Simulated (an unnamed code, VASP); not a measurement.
# Cross-check of BiTeI between VASP and the unnamed code, part 2 of 2

One calculation is typed for both programs; each brings its own data sets and cutoff. How far apart do they land? The cell is taken from a series of VASP runs on this material, whose earlier steps may have relaxed, scaled or displaced it; both programs get it as it stands.

VASP 6.6.1 and the unnamed code.

So far. Step 4 (Differences): The walks stopped with 0.01 GPa left in the unnamed code and -0.01 GPa in VASP; each walk ends within a tolerance, so the volume difference is uncertain by about these residues over the bulk modulus, most in soft cells.

## 5. The unnamed code: relaxation of cell and atoms, PBEsol with D3(BJ)

Level of this step: the unnamed code beside VASP: Kohn-Sham DFT, plane waves, PBEsol with D3(BJ) (unnamed code).

The relaxed volume is the usual yardstick between codes: its relative difference is about their pressure difference at one cell divided by the bulk modulus. The cell compared in this pair holds 103.59 Å³, against 111.40 Å³ for the pair before.

The cell is taken from a series of VASP runs on this material, whose earlier steps may have relaxed, scaled or displaced it; both programs get it as it stands.

Contents of input.yaml:

```yaml
crystal:
  lattice:
    - [4.2628001984, 0.0, 0.0]
    - [-2.1314000992, 3.6916932631, 0.0]
    - [0.0, 0.0, 6.5827875388]
  atoms:
    - { symbol: Bi, position: [0.0, 0.0, 0.9206090512] }
    - { symbol: I, position: [0.3333333333, 0.6666666667, 0.2396829925] }
    - { symbol: Te, position: [0.6666666667, 0.3333333333, 0.6590079462] }
hamiltonian:
  xc: pbesol
  pseudopotentials: { kind: paw }
  dispersion: d3bj
kpoints:
  mp_grid: { grid: [6, 6, 4] }
scf:
  occupations: { method: gaussian, width: 0.03 }
relax:
  f_tol: 0.01
  max_steps: 60
  cell: { stress_tol: 0.05 }
output:
  forces: true
  stress: true
  write_density: true
  write_potential: true
  elf: true
  volumetric_format: npy
```

Launch:

```bash
$ dft run input.yaml --threads 4 --pin off --max-ram 9216MiB --backend cpu --events-out ev --progress --plain --runs-dir out
```

Numbers of over 12 decimals in the logs are rounded to 6 here.

Log:

```text
[...]
Crystal: 3 atoms, lattice volume = 103.593 Å³
Basis set: ecut = 420 eV, 1973 PW (Γ), exchange–correlation on 60×60×90 points (8 copies of the dense FFT grid, shifted against one another)
Bands: 29, of which v1, the nominal top of the filled ones, is band 24 counted from 1 (23 counted from 0)
Symmetry: 6 space group operations
[...]
k-points: 24 of 144 (time reversal used)
[...]
--- Relaxed structure (3 steps of the walk, 2 accepted, 1 SCFs on fresh bases) ---
[...]
cell:  # Å, volume = 103.5595 Å³
    - [4.262524, 0, 0]
    - [-2.131262, 3.691454, 0]
    - [0, 0, 6.581509]
  atoms:
    - { symbol: Bi, position: [0, 0, 0.920504] }
    - { symbol: I, position: [0.333333, 0.666667, 0.239555] }
    - { symbol: Te, position: [0.666667, 0.333333, 0.659241] }
[key lines of the parts left out:]
SCF converged after 5 iterations
Free energy (F): -26578.015154 eV
Fermi energy:    9.047097 eV
P = ⅓ Tr σ = 0.0015 GPa (0.015 kbar)
```

Run time: 8 s. Hardware: 4 threads of Arm Neoverse V2, shared host; peak memory 0.43 GiB; 28 s of CPU time.

## 6. VASP: relaxation of cell and atoms, PBEsol with D3(BJ)

The same cell, functional, mesh and smearing now go to VASP, with its own data sets and cutoff.

Contents of INCAR:

```
SYSTEM = BiTeI
PREC = Accurate
ENCUT = 450
EDIFF = 1E-06
NELM = 100
ISMEAR = 0
SIGMA = 0.03
LREAL = .FALSE.
ALGO = Normal
GGA = PS
IVDW = 12
NBANDS = 20
LORBIT = 11
LWAVE = .FALSE.
LCHARG = .FALSE.
KPAR = 2
IBRION = 2
NSW = 50
ISIF = 3
EDIFFG = -0.004
```

Contents of POSCAR:

```
BiTeI
1.0
    4.2628001984      0.0000000000      0.0000000000
   -2.1314000992      3.6916932631      0.0000000000
    0.0000000000      0.0000000000      6.5827875388
Bi I Te
1 1 1
Direct
    0.0000000000      0.0000000000      0.9206090512
    0.3333333333      0.6666666667      0.2396829925
    0.6666666667      0.3333333333      0.6590079462
```

Contents of KPOINTS:

```
Automatic mesh
0
Gamma
6 6 4
0 0 0
```

The projector-augmented-wave data sets are Bi_d, I and Te (PBE family, release 64).

Launch:

```bash
$ mpirun -np 2 vasp_std
```

Log:

```text
[banner, memory and clock lines left out]
running    2 mpi-ranks, on    1 nodes
[...]
[... a notice as in an earlier step ...]

 LDA part: xc-table for (Slater+PW92), standard interpolation
 POSCAR, INCAR and KPOINTS ok, starting setup
[...]
entering main loop
       N       E                     dE             d eps       ncg     rms          rms(c)
DAV:   1     0.201556563403E+03    0.20156E+03   -0.11024E+04   960   0.120E+03
DAV:   2     0.719852829655E+01   -0.19436E+03   -0.18806E+03  1072   0.294E+02
DAV:   3    -0.101865336429E+02   -0.17385E+02   -0.17185E+02  1180   0.978E+01
DAV:   4    -0.107108893715E+02   -0.52436E+00   -0.52383E+00  1256   0.189E+01
[...]
DAV:  10    -0.105680130642E+02   -0.29073E-04   -0.15960E-04  1096   0.709E-02    0.218E-02
DAV:  11    -0.105680177104E+02   -0.46463E-05   -0.14204E-05  1424   0.213E-02    0.125E-02
DAV:  12    -0.105680177443E+02   -0.33881E-07   -0.81121E-07   708   0.578E-03
   1 F= -.11785442E+02 E0= -.11785442E+02  d E =-.117854E+02
[... from here on, the cycles between the ionic steps are left out ...]
   2 F= -.11785441E+02 E0= -.11785441E+02  d E =0.563727E-06
   3 F= -.11785435E+02 E0= -.11785435E+02  d E =0.676743E-05
   4 F= -.11785440E+02 E0= -.11785440E+02  d E =0.226941E-05
   5 F= -.11785440E+02 E0= -.11785440E+02  d E =0.135574E-05
   6 F= -.11785443E+02 E0= -.11785443E+02  d E =-.253260E-05
 trial-energy change:   -0.000003  1 .order   -0.000007   -0.000009   -0.000004
 step:   0.6454(harm=  0.6454)  dis= 0.00010  next Energy=   -11.785448 (dE=-0.802E-05)
 reached required accuracy - stopping structural energy minimisation
```

OUTCAR, selected parts (step 6):

```text
 Edisp (eV)   -1.21665

 Edisp (eV)   -1.21712

  Total      -0.00941    -0.00941    -0.01019    -0.00000    -0.00000    -0.00000
  in kB      -0.14543    -0.14543    -0.15757    -0.00000    -0.00000    -0.00000
  external pressure =       -0.15 kB  Pullay stress =        0.00 kB

 POSITION                                       TOTAL-FORCE (eV/Angst)
 -----------------------------------------------------------------------------------
     -0.00000      0.00000      6.06087         0.000000     -0.000000     -0.000237
     -0.00000      2.46133      1.57778         0.000000     -0.000000     -0.000933
      2.13157      1.23066      4.33841        -0.000000      0.000000      0.001170
 -----------------------------------------------------------------------------------
    total drift:                                0.000000      0.000000      0.000393

  FREE ENERGIE OF THE ION-ELECTRON SYSTEM (eV)
  ---------------------------------------------------
  free  energy   TOTEN  =       -11.7854429621 eV

  energy  without entropy=      -11.7854429621  energy(sigma->0) =      -11.78544296

[... 2 parts as in an earlier step ...]

[... 2 further parts left out ...]
[key lines of the parts left out:]
E-fermi :   5.6453
```

## 7. Comparison

The two programs side by side:

```
                                         quantity  unnamed   VASP  difference
                                      volume (Å³)  103.56  103.62     -0.06 %
edge a after relaxation, in the typed setting (Å)   4.263   4.263     -0.01 %
edge c after relaxation, in the typed setting (Å)   6.582   6.583     -0.03 %
```

The walks stopped with 0.00 GPa left in the unnamed code and -0.01 GPa in VASP; each walk ends within a tolerance, so the volume difference is uncertain by about these residues over the bulk modulus, most in soft cells.

## 8. Outcome

```
difference in volume (relaxation of cell and atoms, PBEsol)             : 0.031 %
difference in volume (relaxation of cell and atoms, PBEsol with D3(BJ)) : -0.057 %
```

In words: The difference in volume is -0.057 % (relaxation of cell and atoms, PBEsol with D3(BJ)), within the 1.2 % picked in this series as the mark of a large difference, as far as the stopping tolerances let one tell. How closely two codes agree says nothing of how well the functional describes the real material.

[Lines on the potential files, build, host, timing and source positions are cut from VASP's logs without a mark.]

[Logs are printed without paths, hosts, clocks, repeated set-up lines and the standing remarks that a program may print on its own settings, such as how far it seeks lower states.]

[Hosts, paths, dates, database ids (printed as entryN), source tags and the programs' standing remarks are cut or masked in the printed files.]
